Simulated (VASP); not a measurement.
# Gap, carriers and strain in Ca2Ge, part 2 of 9

Wanted: where the band edges of Ca2Ge lie, how heavy the carriers are and how strain moves the gap. The start is a computed cell from the Materials Project.

VASP 6.6.1, plane waves and PAW; the level of theory is named at each step.

So far, least gap on mesh and path (eV): step 3 (bands on a dense mesh) 0.545.

### 4. Effective masses

Level of this step: LDA; plane waves and PAW (Ca_sv, Ge_d) (VASP).

Masses follow from the curvature at each edge; two step lengths test the parabola and the numerical noise.

Input file INCAR:

```
SYSTEM = Ca2Ge
PREC = Accurate
ENCUT = 410
EDIFF = 1E-08
NELM = 100
ISMEAR = 0
SIGMA = 0.02
LREAL = .FALSE.
ALGO = Normal
GGA = CA
NBANDS = 23
LORBIT = 11
LWAVE = .FALSE.
LCHARG = .FALSE.
KPAR = 4
```

Input file POSCAR:

```
Ca2Ge
1.0
    0.0000000000      3.5937050000      3.5937050000
    3.5937050000      0.0000000000      3.5937050000
    3.5937050000      3.5937050000      0.0000000000
Ca Ge
2 1
Direct
    0.7500000000      0.7500000000      0.7500000000
    0.2500000000      0.2500000000      0.2500000000
    0.0000000000      0.0000000000      0.0000000000
```

Input file KPOINTS:

```
Automatic mesh
0
Gamma
8 8 8
0 0 0
```

Input file KPOINTS_OPT:

```
points round the band edges
26
Reciprocal
  0.5000000000   0.0000000000   0.5000000000 1
  0.5000000000   0.0000000000   0.5000000000 1
  0.5000000000  -0.0045756473   0.4954243527 1
  0.5000000000   0.0045756473   0.5045756473 1
  0.4954243527   0.0000000000   0.4954243527 1
  0.5045756473  -0.0000000000   0.5045756473 1
  0.4954243527  -0.0045756473   0.5000000000 1
  0.5045756473   0.0045756473   0.5000000000 1
  0.5000000000  -0.0171586774   0.4828413226 1
  0.5000000000   0.0171586774   0.5171586774 1
  0.4828413226   0.0000000000   0.4828413226 1
  0.5171586774  -0.0000000000   0.5171586774 1
  0.4828413226  -0.0171586774   0.5000000000 1
  0.5171586774   0.0171586774   0.5000000000 1
  0.5000000000  -0.0045756473   0.4954243527 1
  0.5000000000   0.0045756473   0.5045756473 1
  0.4954243527   0.0000000000   0.4954243527 1
  0.5045756473  -0.0000000000   0.5045756473 1
  0.4954243527  -0.0045756473   0.5000000000 1
  0.5045756473   0.0045756473   0.5000000000 1
  0.5000000000  -0.0171586774   0.4828413226 1
  0.5000000000   0.0171586774   0.5171586774 1
  0.4828413226   0.0000000000   0.4828413226 1
  0.5171586774  -0.0000000000   0.5171586774 1
  0.4828413226  -0.0171586774   0.5000000000 1
  0.5171586774   0.0171586774   0.5000000000 1
```

The projector-augmented-wave data sets are Ca_sv and Ge_d (LDA family, release 64).

Run with:

```console
mpirun -np 4 vasp_std
```

Output:

```text
[... set-up lines as in an earlier step ...]
 entering main loop
       N       E                     dE             d eps       ncg     rms          rms(c)
[... 11 cycles as in an earlier step ...]
DAV:  12    -0.115286565061E+02   -0.19572E-06   -0.24892E-05  2152   0.226E-02    0.407E-03
DAV:  13    -0.115286563526E+02    0.15350E-06   -0.27818E-06  2231   0.165E-02    0.224E-03
DAV:  14    -0.115286563717E+02   -0.19088E-07   -0.16402E-07  1951   0.246E-03    0.215E-03
DAV:  15    -0.115286564124E+02   -0.40687E-07   -0.34908E-07  1799   0.559E-03    0.234E-03
DAV:  16    -0.115286563877E+02    0.24749E-07   -0.74893E-08  1745   0.251E-03    0.969E-04
DAV:  17    -0.115286563844E+02    0.32915E-08   -0.11575E-08  1315   0.903E-04
   1 F= -.11528656E+02 E0= -.11528656E+02  d E =-.101526E-21
 Start KPOINTS_OPT (optional k-point list driver)
k-point batch [1-26\26]
       N       E                     dE             ncg
DAV:   1    -0.747185082033E+04   -0.30415E+05     1287
DAV:   2    -0.144401321859E+05   -0.69683E+04     1224
DAV:   3    -0.152359570951E+05   -0.79582E+03     1899
DAV:   4    -0.152910177712E+05   -0.55061E+02     1941
DAV:   5    -0.152927459930E+05   -0.17282E+01     1834
DAV:   6    -0.152927670283E+05   -0.21035E-01     1741
DAV:   7    -0.152927676428E+05   -0.61452E-03     1677
DAV:   8    -0.152927676751E+05   -0.32298E-04     2078
DAV:   9    -0.152927676757E+05   -0.59814E-06     1656
DAV:  10    -0.152927676757E+05   -0.17986E-07     1230
DAV:  11    -0.152927676757E+05   -0.18772E-08     1074
```

It took 51 s on 4 MPI ranks of AMD EPYC 7R43, shared host; peak memory 0.76 GiB; 3.3 min of CPU time.

OUTCAR, selected parts (step 4):

```text
The static configuration has the point symmetry O_h .

 Found     29 irreducible k-points:

   NELECT =      34.0000    total number of electrons

 E-fermi :   2.1325

 k-point     1 :       0.0000    0.0000    0.0000
  band No.  band energies     occupation
    ...
     13     -19.4493      2.00000
     14      -5.2990      2.00000
     15       1.6011      2.00000
     16       1.6011      2.00000
     17       1.6011      2.00000
     18       3.1856      0.00000
     19       3.8122      0.00000
     20       3.8122      0.00000
     21       6.9556      0.00000
     22       6.9556      0.00000
    ...

 k-point     2 :       0.1250    0.0000    0.0000
  band No.  band energies     occupation
    ...
     13     -19.4547      2.00000
     14      -5.2255      2.00000
     15       1.1785      2.00000
     16       1.6474      2.00000
     17       1.6474      2.00000
     18       3.8060      0.00000
     19       3.8570      0.00000
     20       3.8570      0.00000
     21       6.3726      0.00000
     22       6.6346      0.00000
    ...

  Total       -1.5198079     -1.5198079     -1.5198079      0.0000000      0.0000000      0.0000000
  in kB      -26.2326416    -26.2326416    -26.2326416      0.0000000      0.0000000      0.0000000
  external PRESSURE =     -26.2326416 kB  Pullay stress =       0.0000000 kB

 POSITION                                       TOTAL-FORCE (eV/Angst)
 -----------------------------------------------------------------------------------
      5.39056      5.39056      5.39056        -0.000000     -0.000000     -0.000000
      1.79685      1.79685      1.79685        -0.000000      0.000000      0.000000
      0.00000      0.00000      0.00000         0.000000     -0.000000      0.000000
 -----------------------------------------------------------------------------------
    total drift:                                0.000000      0.000000      0.000000

  FREE ENERGIE OF THE ION-ELECTRON SYSTEM (eV)
  ---------------------------------------------------
  free  energy   TOTEN  =       -11.5286563844 eV

  energy  without entropy=      -11.5286563844  energy(sigma->0) =      -11.52865638

[... 9 parts as in an earlier step ...]

[... 5 further parts left out ...]
```

This step gave:

| Quantity | Value |
| --- | --- |
| SCF cycles | 17 |
| bands | 23 |
| irreducible k-points | 29 |
| Fermi energy | 2.132 eV |
| pressure | -2.623 GPa |
| least direct gap at k | 0.5, 0.5, 0 |

Central differences; holes have negative curvature. Effective masses along the Cartesian axes:

```
edge  band from the gap  direction  step (Å⁻¹)  mass (electron masses)
 VBM                 -1          x       0.008                 -0.5123
 VBM                 -2          x       0.008                 -0.2795
 VBM                 -1          y       0.008                  -3.063
 VBM                 -2          y       0.008                  -3.064
 VBM                 -1          z       0.008                 -0.5123
 VBM                 -2          z       0.008                 -0.2795
 VBM                 -1          x        0.03                 -0.5213
 VBM                 -2          x        0.03                 -0.2814
 VBM                 -1          y        0.03                  -3.081
 VBM                 -2          y        0.03                  -3.081
 VBM                 -1          z        0.03                 -0.5213
 VBM                 -2          z        0.03                 -0.2814
 CBM                  1          x       0.008                  0.3689
 CBM                  1          y       0.008                  0.5213
 CBM                  1          z       0.008                  0.3689
 CBM                  1          x        0.03                  0.3741
 CBM                  1          y        0.03                  0.5184
 CBM                  1          z        0.03                  0.3741
```

The run ends at a pressure of -2.62 GPa.

### 5. Bands with spin-orbit coupling

This step: LDA, spin-orbit coupling; plane waves and PAW (Ca_sv, Ge_d) (VASP 6.6.1).

Spin-orbit coupling can split and shift the band edges, more so for heavy elements, so the bands are solved again with spinors.

Input file INCAR:

```
SYSTEM = Ca2Ge
PREC = Accurate
ENCUT = 410
EDIFF = 1E-06
NELM = 100
ISMEAR = 0
SIGMA = 0.02
LREAL = .FALSE.
ALGO = Normal
GGA = CA
LNONCOLLINEAR = .TRUE.
MAGMOM = 0 0 0 0 0 0 0 0 0
NBANDS = 46
GGA_COMPAT = .FALSE.
LASPH = .TRUE.
LSORBIT = .TRUE.
LORBIT = 11
LWAVE = .FALSE.
LCHARG = .FALSE.
KPAR = 4
ISIF = 2
```

POSCAR is that of step 4.

KPOINTS is that of step 4.

Input file KPOINTS_OPT:

```
Line mode
16
Line-mode
Reciprocal
  0.00000000   0.00000000   0.00000000 GAMMA
  0.50000000   0.00000000   0.50000000 X

  0.50000000   0.00000000   0.50000000 X
  0.50000000   0.25000000   0.75000000 W

  0.50000000   0.25000000   0.75000000 W
  0.37500000   0.37500000   0.75000000 K

  0.37500000   0.37500000   0.75000000 K
  0.00000000   0.00000000   0.00000000 GAMMA

  0.00000000   0.00000000   0.00000000 GAMMA
  0.50000000   0.50000000   0.50000000 L

  0.50000000   0.50000000   0.50000000 L
  0.62500000   0.25000000   0.62500000 U

  0.62500000   0.25000000   0.62500000 U
  0.50000000   0.25000000   0.75000000 W

  0.50000000   0.25000000   0.75000000 W
  0.50000000   0.50000000   0.50000000 L

  0.50000000   0.50000000   0.50000000 L
  0.37500000   0.37500000   0.75000000 K

  0.62500000   0.25000000   0.62500000 U
  0.50000000   0.00000000   0.50000000 X
```

Run with:

```console
mpirun -np 4 vasp_ncl
```

Output:

```text
[... set-up lines as in an earlier step ...]
 entering main loop
       N       E                     dE             d eps       ncg     rms          rms(c)
DAV:   1     0.365049430030E+03    0.36505E+03   -0.14648E+04  3210   0.202E+03
DAV:   2     0.417681530635E+02   -0.32328E+03   -0.31385E+03  2676   0.702E+02
DAV:   3    -0.592382170383E+01   -0.47692E+02   -0.47121E+02  3130   0.175E+02
DAV:   4    -0.120077412132E+02   -0.60839E+01   -0.60533E+01  4408   0.583E+01
DAV:   5    -0.122484528929E+02   -0.24071E+00   -0.24046E+00  4116   0.109E+01    0.578E+00
DAV:   6    -0.116552511728E+02    0.59320E+00   -0.13707E+00  4072   0.574E+00    0.293E+00
DAV:   7    -0.115493926451E+02    0.10586E+00   -0.45012E-01  3600   0.351E+00    0.792E-01
DAV:   8    -0.115454540659E+02    0.39386E-02   -0.74808E-02  3786   0.372E+00    0.271E-01
DAV:   9    -0.115448576442E+02    0.59642E-03   -0.68073E-03  3866   0.793E-01    0.127E-01
DAV:  10    -0.115448409979E+02    0.16646E-04   -0.18029E-03  3930   0.516E-01    0.802E-02
DAV:  11    -0.115448360241E+02    0.49738E-05   -0.78839E-04  3610   0.260E-01    0.222E-02
DAV:  12    -0.115448145578E+02    0.21466E-04   -0.18219E-04  3616   0.761E-02    0.857E-03
DAV:  13    -0.115448143272E+02    0.23059E-06   -0.92578E-06  3322   0.232E-02
   1 F= -.11544814E+02 E0= -.11544814E+02  d E =-.193595E-14  mag=    -0.0000    -0.0000     0.0000
 Start KPOINTS_OPT (optional k-point list driver)
k-point batch [1-29\160]
       N       E                     dE             ncg
DAV:   1    -0.655518996055E+04   -0.23367E+05     3216
DAV:   2    -0.157592035163E+05   -0.92040E+04     2684
DAV:   3    -0.171048684131E+05   -0.13457E+04     3324
DAV:   4    -0.172598114242E+05   -0.15494E+03     4344
DAV:   5    -0.172674233904E+05   -0.76120E+01     4114
DAV:   6    -0.172678966747E+05   -0.47328E+00     4520
DAV:   7    -0.172679029846E+05   -0.63100E-02     3822
DAV:   8    -0.172679033872E+05   -0.40260E-03     4280
DAV:   9    -0.172679034050E+05   -0.17790E-04     3132
DAV:  10    -0.172679034063E+05   -0.12411E-05     2656
DAV:  11    -0.172679034065E+05   -0.18877E-06     1904
[...]
k-point batch [146-160\160]
       N       E                     dE             ncg
DAV:   1     0.742433800805E+04   -0.15922E+05     1684
DAV:   2     0.266749403791E+04   -0.47568E+04     1404
DAV:   3     0.198058315850E+04   -0.68691E+03     1676
DAV:   4     0.189535864918E+04   -0.85225E+02     2280
DAV:   5     0.189084026716E+04   -0.45184E+01     2182
DAV:   6     0.189056357447E+04   -0.27669E+00     2360
DAV:   7     0.189055978470E+04   -0.37898E-02     1918
DAV:   8     0.189055953134E+04   -0.25336E-03     2192
DAV:   9     0.189055951900E+04   -0.12336E-04     1722
DAV:  10     0.189055951821E+04   -0.79191E-06     1456
```

It took 7.7 min on 4 MPI ranks; peak memory 1.8 GiB; 31 min of CPU time.

From OUTCAR (step 5):

```text
   k-points           NKPTS =     29   k-points in BZ     NKDIM =     29   number of bands    NBANDS=     46

   NELECT =      34.0000    total number of electrons

 E-fermi :   2.1342

 k-point     1 :       0.0000    0.0000    0.0000
  band No.  band energies     occupation
    ...
     30       1.5279      1.00000
     31       1.6364      1.00000
     32       1.6364      1.00000
     33       1.6364      1.00000
     34       1.6364      1.00000
     35       3.1857      0.00000
     36       3.1857      0.00000
     37       3.8116      0.00000
     38       3.8116      0.00000
     39       3.8116      0.00000
    ...

  Total       -1.5387175     -1.5387175     -1.5387175      0.0000000      0.0000000     -0.0000000
  in kB      -26.5590293    -26.5590293    -26.5590293      0.0000000      0.0000000     -0.0000000
  external PRESSURE =     -26.5590293 kB  Pullay stress =       0.0000000 kB

 POSITION                                       TOTAL-FORCE (eV/Angst)
 -----------------------------------------------------------------------------------
      5.39056      5.39056      5.39056        -0.000000      0.000000      0.000000
      1.79685      1.79685      1.79685         0.000000     -0.000000     -0.000000
      0.00000      0.00000      0.00000        -0.000000      0.000000      0.000000
 -----------------------------------------------------------------------------------
    total drift:                                0.000000      0.000000      0.000000

  FREE ENERGIE OF THE ION-ELECTRON SYSTEM (eV)
  ---------------------------------------------------
  free  energy   TOTEN  =       -11.5448143272 eV

  energy  without entropy=      -11.5448143272  energy(sigma->0) =      -11.54481433

 Spin-Orbit-Coupling matrix elements
 Ion:    1  E_soc:     -0.0063032
 Ion:    2  E_soc:     -0.0063032
 Ion:    3  E_soc:     -0.0198000

 magnetization (x)
# of ion       s       p       d       tot
------------------------------------------
    1        0.000   0.000   0.000   0.000
    2        0.000   0.000   0.000   0.000
    3        0.000   0.000   0.000   0.000
--------------------------------------------------
tot          0.000   0.000   0.000   0.000

 magnetization (y)
# of ion       s       p       d       tot
------------------------------------------
    1        0.000   0.000   0.000   0.000
    2        0.000   0.000   0.000   0.000
    3        0.000   0.000   0.000   0.000
--------------------------------------------------
tot          0.000   0.000   0.000   0.000

 magnetization (z)
# of ion       s       p       d       tot
------------------------------------------
    1        0.000   0.000   0.000   0.000
    2        0.000   0.000   0.000   0.000
    3        0.000  -0.000   0.000  -0.000
--------------------------------------------------
tot          0.000   0.000   0.000   0.000

[... 7 parts as in an earlier step ...]

[... 9 further parts left out ...]
```

LASPH is switched on together with spin-orbit coupling, so the change from the scalar run holds both.

This step gave:

```
SCF cycles                        : 13
bands                             : 46
free energy (TOTEN)               : -11.54 eV
Fermi energy                      : 2.134 eV
pressure                          : -2.656 GPa
least gap on mesh and path        : 0.5122 eV
least direct gap on mesh and path : 0.5123 eV
conduction bottom at k            : 0.5, 0.5, 0
least direct gap at k             : 0.5, 0, 0.5
```

The spin moment in the PAW sphere vanishes on all atoms.

On-site spin-orbit energy by atom:

| atom | on-site spin-orbit energy (eV) |
| --- | --- |
| Ca1 | -0.0063 |
| Ca2 | -0.0063 |
| Ge3 | -0.0198 |

The electronic bands at the labelled points (eV, zero at the valence-band top; v1 is the highest filled band, c1 the lowest empty one):

```
          point     v4     v3     v2     v1    c1    c2    c3    c4
              Γ  -0.40  -0.40  -0.40  -0.40  1.15  1.15  1.78  1.78
0.47 of the way  -0.29  -0.29  -0.22  -0.22  1.52  1.52  2.03  2.03
              X  -0.07  -0.07   0.00   0.00  0.51  0.51  1.61  1.61
0.53 of the way  -0.57  -0.57  -0.24  -0.24  0.85  0.85  2.06  2.06
              W  -1.24  -1.24  -0.34  -0.34  1.09  1.09  2.48  2.48
0.53 of the way  -1.01  -1.01  -0.20  -0.20  1.02  1.02  2.34  2.34
              K  -0.96  -0.96  -0.04  -0.04  0.93  0.93  2.28  2.28
0.53 of the way  -0.43  -0.43  -0.23  -0.23  1.89  1.89  2.01  2.01
              Γ  -0.40  -0.40  -0.40  -0.40  1.15  1.15  1.78  1.78
0.47 of the way  -0.33  -0.33  -0.25  -0.25  1.94  1.94  1.94  1.94
              L  -0.15  -0.15  -0.06  -0.06  2.36  2.36  2.37  2.37
0.53 of the way  -0.73  -0.73  -0.08  -0.08  1.50  1.50  2.55  2.55
              U  -0.96  -0.96  -0.04  -0.04  0.93  0.93  2.28  2.28
0.47 of the way  -1.01  -1.01  -0.20  -0.20  1.02  1.02  2.34  2.34
              W  -1.24  -1.24  -0.34  -0.34  1.09  1.09  2.48  2.48
0.53 of the way  -0.73  -0.73  -0.11  -0.11  1.52  1.52  2.49  2.49
              L  -0.15  -0.15  -0.06  -0.06  2.36  2.36  2.37  2.37
0.53 of the way  -0.73  -0.73  -0.08  -0.08  1.50  1.50  2.55  2.55
              K  -0.96  -0.96  -0.04  -0.04  0.93  0.93  2.28  2.28
      jump to U  -0.96  -0.96  -0.04  -0.04  0.93  0.93  2.28  2.28
0.53 of the way  -0.36  -0.36  -0.03  -0.03  0.65  0.65  1.83  1.83
              X  -0.07  -0.07   0.00   0.00  0.51  0.51  1.61  1.61
```

Of the projections kept (Ca, Ge), the largest for each band there; the rest of the weight can lie on other orbitals:

```
point       v4       v3       v2       v1       c1       c2       c3       c4
    Γ  Ge 0.54  Ge 0.54  Ge 0.54  Ge 0.54  Ge 0.73  Ge 0.73  Ca 0.97  Ca 0.97
    X  Ge 0.77  Ge 0.77  Ge 0.76  Ge 0.76  Ca 0.94  Ca 0.94  Ca 0.95  Ca 0.95
    W  Ge 0.60  Ge 0.60  Ge 0.74  Ge 0.74  Ca 0.75  Ca 0.75  Ca 0.94  Ca 0.94
    K  Ge 0.66  Ge 0.66  Ge 0.71  Ge 0.71  Ca 0.87  Ca 0.87  Ca 0.86  Ca 0.86
    Γ  Ge 0.54  Ge 0.54  Ge 0.54  Ge 0.54  Ge 0.73  Ge 0.73  Ca 0.97  Ca 0.97
    L  Ge 0.64  Ge 0.64  Ge 0.62  Ge 0.62  Ca 0.96  Ca 0.96  Ca 0.96  Ca 0.96
```

[end of part 2 of 9]

[Lines on the potential files, build, host, timing and source positions are cut from VASP's logs without a mark.]

[Logs are printed without paths, hosts, clocks, repeated set-up lines and the standing remarks that a program may print on its own settings, such as how far it seeks lower states.]

[Hosts, paths, dates, database ids (printed as entryN), source tags and the programs' standing remarks are cut or masked in the printed files.]

[In band tables of VASP the shares of atoms and orbitals are scaled to a sum of 1 inside the atoms' spheres.]
